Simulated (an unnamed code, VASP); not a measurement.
## AlNi3 in two plane-wave programs

Aim: how closely do two programs agree when they are given the same cell, functional and k mesh? The cell is taken from a series of runs on this material, whose earlier steps may have relaxed, scaled, displaced or heated it; both programs get it as it stands.

Program: the unnamed code. Level of theory: plane waves, with VASP 6.6.1 beside it; PBE. Results are calculated unless marked as measured.

## (1) The starting structure

Symmetry: Pm-3m, No. 221, cubic system. The conventional cell has a = 3.451 Å, b = 3.451 Å, c = 3.451 Å, α = 90.00°, β = 90.00°, γ = 90.00°. Nearest to Ni lie 8 Ni at 2.44 Å and 4 Al at 2.44 Å. Nearest to Al lie 12 Ni at 2.44 Å. Farther neighbours are not listed.

## (2) the unnamed code: single point, PBE, pair 1

The unnamed code runs on its default PAW (the set named soft_2) files.

A single point takes one fixed geometry, so differences don't come from the geometry; what else differs is listed under the comparison.

The input, input.yaml:

```yaml
crystal:
  lattice:
    - [3.4511354705, 0.0, 0.0]
    - [0.0, 3.4511354705, 0.0]
    - [0.0, 0.0, 3.4511354705]
  atoms:
    - { symbol: Ni, position: [0.5, 0.5, 0.0], spin: 1.0 }
    - { symbol: Ni, position: [0.5, 0.0, 0.5], spin: 1.0 }
    - { symbol: Ni, position: [0.0, 0.5, 0.5], spin: 1.0 }
    - { symbol: Al, position: [0.0, 0.0, 0.0] }
magnetization:
  spin_polarized: true
kpoints:
  mp_grid: { grid: [9, 9, 9] }
scf:
  occupations: { method: fermi_dirac, width: 0.05 }
hamiltonian:
  xc: pbe
  pseudopotentials: { kind: paw }
output:
  optics:
    e_range: [0, 20]
    de: 0.05
    sigma: 0.15
    drude_damping: 0.03
    nscf_kmesh: { grid: [10, 10, 10] }
    bands: { spectra_wanted_up_to: 20 }
```

Started as:

```bash
$ dft run input.yaml --threads 4 --pin off --max-ram 8192MiB --backend cpu --events-out ev --progress --plain --runs-dir out
```

Numbers of over 12 decimals in the logs are rounded to 6 here.

The program printed:

```text
Engine: dft, x86_64-unknown-linux-gnu
Pseudopotentials: kind: paw
Pseudopotential: Ni, paw, valence charge 18, recommended cutoff 420 eV (normal), Ni.paw
Pseudopotential: Al, paw, valence charge 3, recommended cutoff 420 eV (normal), Al.paw
Functional definition: PBE
  parameter kappa = 0.804
  parameter beta = 0.066725
  exchange = pbe_x(kappa = kappa, mu = beta*pi^2/3)
  correlation = pbe_c(beta = beta)
Crystal: 4 atoms, lattice volume = 41.104 Å³
Basis set: ecut = 420 eV, 799 PW (Γ)
Bands: 36, of which v1, the nominal top of the filled ones, is band 29 counted from 1 (28 counted from 0)
Symmetry: 48 space group operations
Space group: Pm-3m (ITA 221), of the structure as read, at distance tolerance 3.5e-5 Å
Magnetic group: BNS 221.92 (UNI 1594), of the structure as read, at distance tolerance 3.5e-5 Å
k-points: 35 of 729
Non-local potential: Ni, projectors of the file, l = 0: 3, l = 1: 2, l = 2: 3, l = 3: 1
Non-local potential: Al, projectors of the file, l = 0: 2, l = 1: 2, l = 2: 1
PAW form: soft (Blöchl's): semilocal exchange-correlation on the pseudo side does not see the compensation charge
PAW one-centre angular grid: Ni, 590 points (default); XC on 64 Gauss nodes
PAW one-centre angular grid: Al, 110 points (default); XC on 64 Gauss nodes
Initial density: superposition of atomic densities (chi_scale 0.1, normalization cell)
Starting moments: Σ|m| = 3 μB on 3 of 4 sites
Initial wavefunctions: pseudopotential atomic-orbital guess
Functional: x = pbe(κ = 0.804, μ = 0.219515), c = pbe(β = 0.066725)
SCF iter   1: F=—  HF=-18055.483693 eV  |F-HF|=—  |Δ(HF+E_count)|=         —  Δρ=1.31e-1 (↑1.31e-1 ↓4.54e-2)  dr2=3.14e0  dr2_m=2.35e0  M=0.862 μB ∫|m|=1.109 μB  β_m=0.30  ethr=3.10e-3  ⟨swp⟩=5.8  Hψ=9006  notcnv=0  defer=14
Mixer restart at iter 1: flushing history
preconditioner: auto → Kerker (q_TF=auto, 2.881 Å⁻¹)  [metal: Δε(μ)=0.011 eV  Ē_g=8.405 eV  σ=0.050 eV  W_gap=0.06  n_scr=18 (ndim 8)  ℏωp=33.3 eV  f_vac=0.000  D(μ)=2.71/eV (n_scr^D=26)]
spin=Collinear: Kerker preconditioning applied to the charge; magnetization (m = ρ↑ − ρ↓) channel mixes plain (no charge-response kernel on spin).
SCF iter   2: F=—  HF=-18054.474086 eV  |F-HF|=—  |Δ(HF+E_count)|=    1.01e0  Δρ=6.63e-2 (↑4.19e-2 ↓6.63e-2)  dr2=3.29e-1  dr2_m=1.01e0  M=0.963 μB ∫|m|=1.164 μB  β_m=0.38  ethr=3.10e-3  ⟨swp⟩=2.1  Hψ=4371  notcnv=0  defer=105
SCF iter   3: F=—  HF=-18056.133105 eV  |F-HF|=—  |Δ(HF+E_count)|=    1.66e0  Δρ=5.00e-2 (↑2.45e-2 ↓5.00e-2)  dr2=3.63e-1  dr2_m=4.79e-1  M=0.897 μB ∫|m|=1.099 μB  β_m=0.61  ethr=5.77e-4  ⟨swp⟩=2.3  Hψ=4146  notcnv=0  defer=107
SCF iter   4: F=—  HF=-18058.147435 eV  |F-HF|=—  |Δ(HF+E_count)|=    2.01e0  Δρ=3.45e-2 (↑1.18e-2 ↓3.45e-2)  dr2=7.23e-1  dr2_m=5.55e-2  M=0.665 μB ∫|m|=0.847 μB  β_m=0.82  ethr=5.77e-4  ⟨swp⟩=3.0  Hψ=4537  notcnv=0  defer=109
SCF iter   5: F=—  HF=-18057.994182 eV  |F-HF|=—  |Δ(HF+E_count)|=   1.53e-1  Δρ=2.93e-2 (↑1.36e-2 ↓2.93e-2)  dr2=3.94e-1  dr2_m=2.70e-2  M=0.516 μB ∫|m|=0.644 μB  β_m=0.91  ethr=5.77e-4  ⟨swp⟩=3.1  Hψ=5182  notcnv=0  defer=115
SCF iter   6: F=—  HF=-18058.101516 eV  |F-HF|=—  |Δ(HF+E_count)|=   1.07e-1  Δρ=9.08e-3 (↑3.86e-3 ↓9.08e-3)  dr2=3.26e-2  dr2_m=3.10e-3  M=0.596 μB ∫|m|=0.740 μB  β_m=0.96  ethr=5.77e-4  ⟨swp⟩=2.5  Hψ=4178  notcnv=0  defer=121
SCF iter   7: F=—  HF=-18058.129001 eV  |F-HF|=—  |Δ(HF+E_count)|=   2.75e-2  Δρ=3.31e-3 (↑1.82e-3 ↓3.31e-3)  dr2=5.92e-3  dr2_m=2.51e-4  M=0.629 μB ∫|m|=0.779 μB  β_m=0.88  ethr=5.72e-5  ⟨swp⟩=2.0  Hψ=3847  notcnv=0  defer=121
SCF iter   8: F=—  HF=-18058.130740 eV  |F-HF|=—  |Δ(HF+E_count)|=   1.74e-3  Δρ=7.60e-4 (↑5.45e-4 ↓7.60e-4)  dr2=4.41e-4  dr2_m=5.43e-6  M=0.639 μB ∫|m|=0.791 μB  β_m=0.94  ethr=1.04e-5  ⟨swp⟩=2.0  Hψ=3817  notcnv=0  defer=121
SCF iter   9: F=—  HF=-18058.130792 eV  |F-HF|=—  |Δ(HF+E_count)|=   5.20e-5  Δρ=1.22e-4 (↑1.22e-4 ↓8.13e-5)  dr2=1.13e-5  dr2_m=2.18e-7  M=0.640 μB ∫|m|=0.792 μB  β_m=0.97  ethr=7.74e-7  ⟨swp⟩=2.0  Hψ=3501  notcnv=0  defer=121
SCF iter  10: F=—  HF=-18058.130792 eV  |F-HF|=—  |Δ(HF+E_count)|=   6.90e-7  Δρ=3.09e-5 (↑3.09e-5 ↓8.80e-6)  dr2=4.50e-7  dr2_m=5.92e-8  M=0.640 μB ∫|m|=0.792 μB  β_m=0.98  ethr=1.99e-8  ⟨swp⟩=2.3  Hψ=4118  notcnv=0  defer=121
SCF iter  11: F=—  HF=-18058.130792 eV  |F-HF|=—  |Δ(HF+E_count)|=   1.74e-8  Δρ=1.53e-5 (↑1.53e-5 ↓1.38e-5)  dr2=2.35e-7  dr2_m=4.11e-10  M=0.640 μB ∫|m|=0.792 μB  β_m=0.99  ethr=7.89e-10  ⟨swp⟩=1.3  Hψ=2597  notcnv=0  defer=121
SCF iter  12: F=—  HF=-18058.130792 eV  |F-HF|=—  |Δ(HF+E_count)|=  5.57e-10  Δρ=7.69e-7 (↑5.71e-7 ↓7.69e-7)  dr2=3.42e-10  dr2_m=1.41e-11  M=0.640 μB ∫|m|=0.792 μB  β_m=1.00  ethr=4.12e-10  ⟨swp⟩=2.0  Hψ=3365  notcnv=0  defer=121
SCF iter  13: F=—  HF=-18058.130792 eV  |F-HF|=—  |Δ(HF+E_count)|=  3.71e-10  Δρ=8.77e-7 (↑5.43e-7 ↓8.77e-7)  dr2=5.07e-10  dr2_m=1.17e-11  M=0.640 μB ∫|m|=0.792 μB  β_m=0.98  ethr=1.00e-12  ⟨swp⟩=2.0  Hψ=4427  notcnv=0  defer=121
SCF iter  14: F=—  HF=-18058.130792 eV  |F-HF|=—  |Δ(HF+E_count)|=  5.09e-11  Δρ=1.69e-7 (↑1.00e-7 ↓1.69e-7)  dr2=1.68e-11  dr2_m=5.90e-13  M=0.640 μB ∫|m|=0.792 μB  β_m=0.99  ethr=1.00e-12  ⟨swp⟩=2.5  Hψ=3438  notcnv=0  defer=121
SCF iter  15: F=—  HF=-18058.130792 eV  |F-HF|=—  |Δ(HF+E_count)|=  3.64e-12  Δρ=2.90e-8 (↑2.24e-8 ↓2.90e-8)  dr2=5.68e-13  dr2_m=8.36e-15  M=0.640 μB ∫|m|=0.792 μB  β_m=1.00  ethr=1.00e-12  ⟨swp⟩=1.0  Hψ=2520  notcnv=0  defer=121
SCF iter  16: F=-18058.130792 eV  HF=-18058.130792 eV  |F-HF|=0.00e0  |Δ(HF+E_count)|=  3.64e-12  Δρ=2.15e-8 (↑1.37e-8 ↓2.15e-8)  dr2=3.28e-13  dr2_m=6.58e-15  M=0.640 μB ∫|m|=0.792 μB  ethr=1.00e-12  ⟨swp⟩=7.1  Hψ=7847  notcnv=0
SCF 1 converged in 16 iterations: F = -18058.130792 eV  dr2 = 3.28e-13
  greatest PAW one-centre occupation: 1.001 electrons in one spin orbital (limit 2), on the Ni atom at site 1 (counted from 0), in its partial waves of l = 1
NSCF: frozen V_eff on 56 k-points
output.optics: what the bands over the 58 summed would add to eps1, eps2 and the energy-loss function is held between a lower and an upper bound (7 Lanczos steps). eps1, eps2 and their loss function (loss_summed_bands) are given on every row as the summed bands alone make them. Along an axis, on a row where the two bounds hold the loss function to about 1 % of the greater of itself and 0.5 % of |1/eps|, its cell (loss_completed) is given, with the completed eps1 and eps2 that it is formed of (a cell that is left empty reads nan in the table and null in the record). The two bounds hold it so along every axis on all 400 rows up to 20.000 eV. [rest of the remark cut]
SCF converged after 16 iterations
Magnetization: 0.6398 μB (28.8199 up, 28.1801 down)
Absolute magnetization: 0.7922 μB (∫|ρ↑−ρ↓|, with the PAW one-centre terms)
Spin contamination: 0.0096 ħ² per cell (⟨S²⟩ above its minimum at these occupations)
Per-site moments (μB) at R_I (Å): [(0.235905, 1.006633), (0.235905, 1.006633), (0.235905, 1.006633), (-0.013670, 1.006633)]
Free energy (F): -18058.130792 eV
Harris-Foulkes:  -18058.130792 eV  (|F-HF|=0.00e0)
Internal energy: -18058.102644 eV  (E = F + TS)
E sigma→0 (E₀):  -18058.116718 eV
Entropy (-TS):   -0.028148 eV (-7.037 meV/atom)
Fermi energy:    17.777805 eV
--- Per-component energies (eV) ---
  E_band       = -835.398826
  E_kinetic    = 884.708355
  E_local      = -11585.896829  (includes V_loc(G=0)·N_el)
  E_nonlocal   = 1915.644892
  E_hartree    = 4947.674227
  E_xc         = -300.239632
  E_vxc        = -365.152298  (∫ρ·V_xc dr)
  E_paw        = -5357.011697  (= ΣΔE_a)
  E_vpaw       = -1580.052872  (= ΣTr[D̂ρ^β])
  E_aug_tail   = 0.001393  (compensation charges beyond the density's cutoff)
  E_ewald      = -8562.983353
  E_smearing   = -0.028148  (= −TS)
  E_closure    = 0.000000  (closes the sum)
  Σ components = -18058.130792   (vs F -18058.130792, Δ=0.00e0)
--- Band table (eV; the first three rows and the last of 70) ---
  k-point 0 ↑: bands = [... 25 lower, 17.7633, 17.7633, 17.7633, 18.6110, 18.6110, 18.6110, 24.8198, 24.8198, ... 3 higher]
  k-point 1 ↑: bands = [... 25 lower, 17.3805, 17.4741, 17.7635, 18.0286, 19.1991, 19.1991, 24.7912, 25.2641, ... 3 higher]
  k-point 2 ↑: bands = [... 25 lower, 17.1624, 17.1779, 17.3077, 17.7639, 20.2433, 20.2433, 24.7092, 25.6044, ... 3 higher]
  k-point 34 ↓: bands = [... 25 lower, 16.8253, 16.8253, 17.3501, 17.9019, 17.9972, 17.9972, 22.0528, 22.4919, ... 3 higher]
```

The job ended after 1.7 min (4 threads of Intel Xeon at 2.50GHz (Skylake/Cascade Lake), shared host; peak memory 1.7 GiB).

Reading the cycles: dr2 is the Hartree energy of the density residual (eV), the measure of convergence; HF is the Harris–Foulkes estimate of the energy, which meets the free energy F at convergence.

## (3) VASP: single point, PBE, pair 1

The same cell, functional, mesh and smearing now go to VASP, with its own data sets.

Lines of VASP's logs that name or quote its potential files are left out.

The input, INCAR:

```
SYSTEM = AlNi3
PREC = Accurate
ENCUT = 520
EDIFF = 1E-06
NELM = 200
ISMEAR = -1
SIGMA = 0.05
LREAL = .FALSE.
ALGO = Normal
GGA = PE
NBANDS = 25
ISPIN = 2
MAGMOM = 0.24 0.24 0.24 -0.01
LASPH = .TRUE.
LMAXMIX = 4
LORBIT = 11
LWAVE = .FALSE.
LCHARG = .FALSE.
ISIF = 2
GGA_COMPAT = .FALSE.
KPAR = 2
```

The input, POSCAR:

```
AlNi3
1.0
    3.4511354705      0.0000000000      0.0000000000
    0.0000000000      3.4511354705      0.0000000000
    0.0000000000      0.0000000000      3.4511354705
Ni Al
3 1
Direct
    0.5000000000      0.5000000000      0.0000000000
    0.5000000000      0.0000000000      0.5000000000
    0.0000000000      0.5000000000      0.5000000000
    0.0000000000      0.0000000000      0.0000000000
```

The input, KPOINTS:

```
Automatic mesh
0
Gamma
9 9 9
0 0 0
```

Potentials, in the order of the species: Ni and Al (PBE family, release 64).

Started as:

```bash
$ mpirun -np 2 vasp_std
```

The program printed:

```text
[banner, memory and clock lines left out]
running    2 mpi-ranks, on    1 nodes
 distrk:  each k-point on    1 cores,    2 groups
 distr:  one band on    1 cores,    1 groups

 POSCAR found type information on POSCAR NiAl
 POSCAR found :  2 types and       4 ions
 LDA part: xc-table for (Slater+PW92), standard interpolation
 POSCAR, INCAR and KPOINTS ok, starting setup
 FFT: planning ... GRIDC
 FFT: planning ... GRID_SOFT
 FFT: planning ... GRID
 WAVECAR not read
 entering main loop
       N       E                     dE             d eps       ncg     rms          rms(c)
DAV:   1     0.189338095708E+03    0.18934E+03   -0.14248E+04  3636   0.173E+03
DAV:   2    -0.161643405454E+02   -0.20550E+03   -0.19228E+03  3508   0.313E+02
DAV:   3    -0.258377997639E+02   -0.96735E+01   -0.92347E+01  3998   0.916E+01
DAV:   4    -0.259966591549E+02   -0.15886E+00   -0.15869E+00  4192   0.106E+01
DAV:   5    -0.260023531755E+02   -0.56940E-02   -0.56938E-02  4276   0.186E+00    0.208E+01
DAV:   6    -0.259966820633E+02    0.56711E-02   -0.36595E+01  4075   0.111E+02    0.191E+01
DAV:   7    -0.217210138800E+02    0.42757E+01   -0.12165E+01  4125   0.602E+01    0.312E+00
DAV:   8    -0.216596977462E+02    0.61316E-01   -0.23535E-01  4008   0.376E+00    0.145E+00
DAV:   9    -0.216355151115E+02    0.24183E-01   -0.20406E-02  4807   0.213E+00    0.292E-01
DAV:  10    -0.216353240886E+02    0.19102E-03   -0.16851E-03  3736   0.364E-01    0.156E-01
DAV:  11    -0.216355813965E+02   -0.25731E-03   -0.27897E-04  4744   0.265E-01    0.190E-01
DAV:  12    -0.216356670040E+02   -0.85608E-04   -0.38502E-05  4612   0.675E-02    0.191E-01
DAV:  13    -0.216352867878E+02    0.38022E-03   -0.17369E-04  4156   0.262E-01    0.160E-01
DAV:  14    -0.216345554187E+02    0.73137E-03   -0.24048E-03  4156   0.971E-01    0.595E-02
DAV:  15    -0.216346922711E+02   -0.13685E-03   -0.33169E-04  4137   0.293E-01    0.367E-02
DAV:  16    -0.216346733799E+02    0.18891E-04   -0.68537E-05  4195   0.160E-01    0.107E-02
DAV:  17    -0.216346760422E+02   -0.26623E-05   -0.89445E-06  3686   0.350E-02    0.606E-03
DAV:  18    -0.216346763095E+02   -0.26727E-06   -0.23423E-07  1804   0.858E-03
   1 F= -.21634676E+02 E0= -.21615747E+02  d E =-.378576E-01  mag=     0.0001
```

From OUTCAR (step 3):

```text
ion  position               nearest neighbor table
   1  0.500  0.500  0.000-   2 2.44   3 2.44   4 2.44   2 2.44   3 2.44   2 2.44   4 2.44   2 2.44
                             3 2.44   4 2.44   3 2.44   4 2.44
   2  0.500  0.000  0.500-   1 2.44   3 2.44   4 2.44   1 2.44   4 2.44   1 2.44   3 2.44   1 2.44
                             3 2.44   4 2.44   4 2.44   3 2.44
   3  0.000  0.500  0.500-   1 2.44   2 2.44   4 2.44   1 2.44   4 2.44   2 2.44   4 2.44   4 2.44
                             1 2.44   2 2.44   1 2.44   2 2.44
   4  0.000  0.000  0.000-   1 2.44   2 2.44   3 2.44   2 2.44   3 2.44   1 2.44   3 2.44   3 2.44
                             1 2.44   2 2.44   2 2.44   1 2.44

  LATTYP: Found a simple cubic cell.
 ALAT       =     3.4511354705

 Subroutine GETGRP returns: Found 48 space group operations
 (whereof 48 operations were pure point group operations)

The static configuration has the point symmetry O_h .

 Found     35 irreducible k-points:

   k-points           NKPTS =     35   k-points in BZ     NKDIM =     35   number of bands    NBANDS=     25

   dimension x,y,z NGX =    28 NGY =   28 NGZ =   28
   dimension x,y,z NGXF=    56 NGYF=   56 NGZF=   56

   ENCUT  =  520.0 eV  38.22 Ry    6.18 a.u.   6.42  6.42  6.42*2*pi/ulx,y,z

   NELECT =      33.0000    total number of electrons

 k-points in reciprocal lattice and weights: Automatic mesh
   0.00000000  0.00000000  0.00000000       0.001
   0.11111111  0.00000000  0.00000000       0.008
   0.22222222  0.00000000  0.00000000       0.008
   0.33333333  0.00000000  0.00000000       0.008
   0.44444444  0.00000000  0.00000000       0.008
   0.11111111  0.11111111  0.00000000       0.016
   0.22222222  0.11111111  0.00000000       0.033
   0.33333333  0.11111111  0.00000000       0.033
   0.44444444  0.11111111  0.00000000       0.033
[...]
0.44444444  0.44444444  0.33333333       0.033
   0.44444444  0.44444444  0.44444444       0.011

 average (electrostatic) potential at core
       1 -80.4567       2 -80.4567       3 -80.4567       4 -68.6516

 E-fermi :  10.7976

 spin component 1
 k-point     1 :       0.0000    0.0000    0.0000
  band No.  band energies     occupation
    ...
      9       9.3932      1.00000
     10       9.3932      1.00000
     11      10.3014      0.99995
     12      10.3014      0.99995
     13      10.7113      0.84885
     14      11.0002      0.01709
     15      11.0002      0.01709
     16      11.0002      0.01709
     17      11.6946      0.00000
     18      11.6946      0.00000
    ...

 k-point     2 :       0.1111    0.0000    0.0000
  band No.  band energies     occupation
    ...
     11      10.1987      0.99999
     12      10.3031      0.99995
     13      10.5913      0.98409
     14      10.5913      0.98409
     15      10.6474      0.95271
     16      11.0003      0.01704
     17      11.1232      0.00148
     18      12.3103      0.00000
     19      12.3103      0.00000
     20      17.9199      0.00000
    ...

 k-point     3 :       0.2222    0.0000    0.0000
  band No.  band energies     occupation
    ...
     12      10.1389      1.00000
     13      10.1389      1.00000
     14      10.2898      0.99996
     15      10.2917      0.99996
     16      10.4757      0.99840
     17      11.0007      0.01690
     18      13.3564      0.00000
     19      13.3564      0.00000
     20      17.8319      0.00000
     21      18.7124      0.00000
    ...

 k-point     4 :       0.3333    0.0000    0.0000
  band No.  band energies     occupation
    ...
     12       9.8212      1.00000
     13       9.8212      1.00000
     14       9.8816      1.00000
     15      10.1032      1.00000
     16      10.3779      0.99977
     17      11.0012      0.01675
     18      14.6009      0.00000
     19      14.6009      0.00000
     20      17.7122      0.00000
     21      18.9892      0.00000
    ...

 k-point     5 :       0.4444    0.0000    0.0000
  band No.  band energies     occupation
    ...
     12       9.6292      1.00000
     13       9.6489      1.00000
     14       9.6489      1.00000
     15       9.8377      1.00000
     16      10.3745      0.99979
     17      11.0015      0.01665
     18      16.0160      0.00000
     19      16.0160      0.00000
     20      17.5964      0.00000
     21      17.5964      0.00000
    ...

 k-point     6 :       0.1111    0.1111    0.0000
  band No.  band energies     occupation
    ...
     11      10.0525      1.00000
     12      10.2381      0.99999
     13      10.2573      0.99998
     14      10.4240      0.99943
     15      10.5923      0.98379
     16      10.9232      0.07501
     17      11.4317      0.00000
     18      12.0066      0.00000
     19      12.7339      0.00000
     20      18.0961      0.00000
    ...

  Total        5.6892977      5.6892977      5.6892977      0.0000000      0.0000000     -0.0000000
  in kB      221.7600041    221.7600041    221.7600041      0.0000000      0.0000000     -0.0000000
  external PRESSURE =     221.7600041 kB  Pullay stress =       0.0000000 kB

  energy-cutoff  :      520.00
  volume of cell :       41.10
      direct lattice vectors                 reciprocal lattice vectors
     3.451135471  0.000000000  0.000000000     0.289759706  0.000000000  0.000000000
     0.000000000  3.451135471  0.000000000     0.000000000  0.289759706  0.000000000
     0.000000000  0.000000000  3.451135471     0.000000000  0.000000000  0.289759706

 POSITION                                       TOTAL-FORCE (eV/Angst)
 -----------------------------------------------------------------------------------
      1.72557      1.72557      0.00000         0.000000      0.000000      0.000000
      1.72557      0.00000      1.72557         0.000000      0.000000      0.000000
      0.00000      1.72557      1.72557         0.000000      0.000000      0.000000
      0.00000      0.00000      0.00000         0.000000      0.000000      0.000000
 -----------------------------------------------------------------------------------
    total drift:                                0.000000      0.000000      0.000000

  FREE ENERGIE OF THE ION-ELECTRON SYSTEM (eV)
  ---------------------------------------------------
  free  energy   TOTEN  =       -21.6346763095 eV

  energy  without entropy=      -21.5968186672  energy(sigma->0) =      -21.61574749

 total charge
# of ion       s       p       d       tot
------------------------------------------
    1        0.536   0.605   8.433   9.574
    2        0.536   0.605   8.433   9.574
    3        0.536   0.605   8.433   9.574
    4        0.420   0.434   0.000   0.855
--------------------------------------------------
tot          2.028   2.250  25.299  29.577

 magnetization (x)
# of ion       s       p       d       tot
------------------------------------------
    1       -0.000   0.000  -0.000  -0.000
    2       -0.000   0.000  -0.000  -0.000
    3       -0.000   0.000  -0.000  -0.000
    4       -0.000   0.000   0.000   0.000
--------------------------------------------------
tot         -0.000   0.000  -0.000  -0.000

[... 6 further parts left out ...]
```

The moments of VASP's start collapse, so its state is non-magnetic.

## (4) Differences

Known differences besides the potentials themselves: VASP starts from the moments at which the unnamed code ended; the data sets hold 57 valence electrons in the unnamed code (on its default PAW (the set named soft_2) files) and 33 in VASP; the cutoff is 420 eV in the unnamed code and 520 eV in VASP; site moments are counted in spheres of each program's own size. Total energies have different zeros and are not compared.

Both answers:

```
          quantity  unnamed  VASP  difference
 total moment (μB)    0.64  0.00       +0.64
moment on Ni1 (μB)    0.24  0.00       +0.24
moment on Ni2 (μB)    0.24  0.00       +0.24
moment on Ni3 (μB)    0.24  0.00       +0.24
```

The two runs ended with unlike total or site moments, perhaps in different magnetic states; the other differences may follow from that, so they don't measure the programs' precision.

[end of part 1 of 2]

[Lines on the potential files, build, host, timing and source positions are cut from VASP's logs without a mark.]

[Logs are printed without paths, hosts, clocks, repeated set-up lines and the standing remarks that a program may print on its own settings, such as how far it seeks lower states.]

[Hosts, paths, dates, database ids (printed as entryN), source tags and the programs' standing remarks are cut or masked in the printed files.]

[VASP runs that did not converge can be left out without a line of their own.]
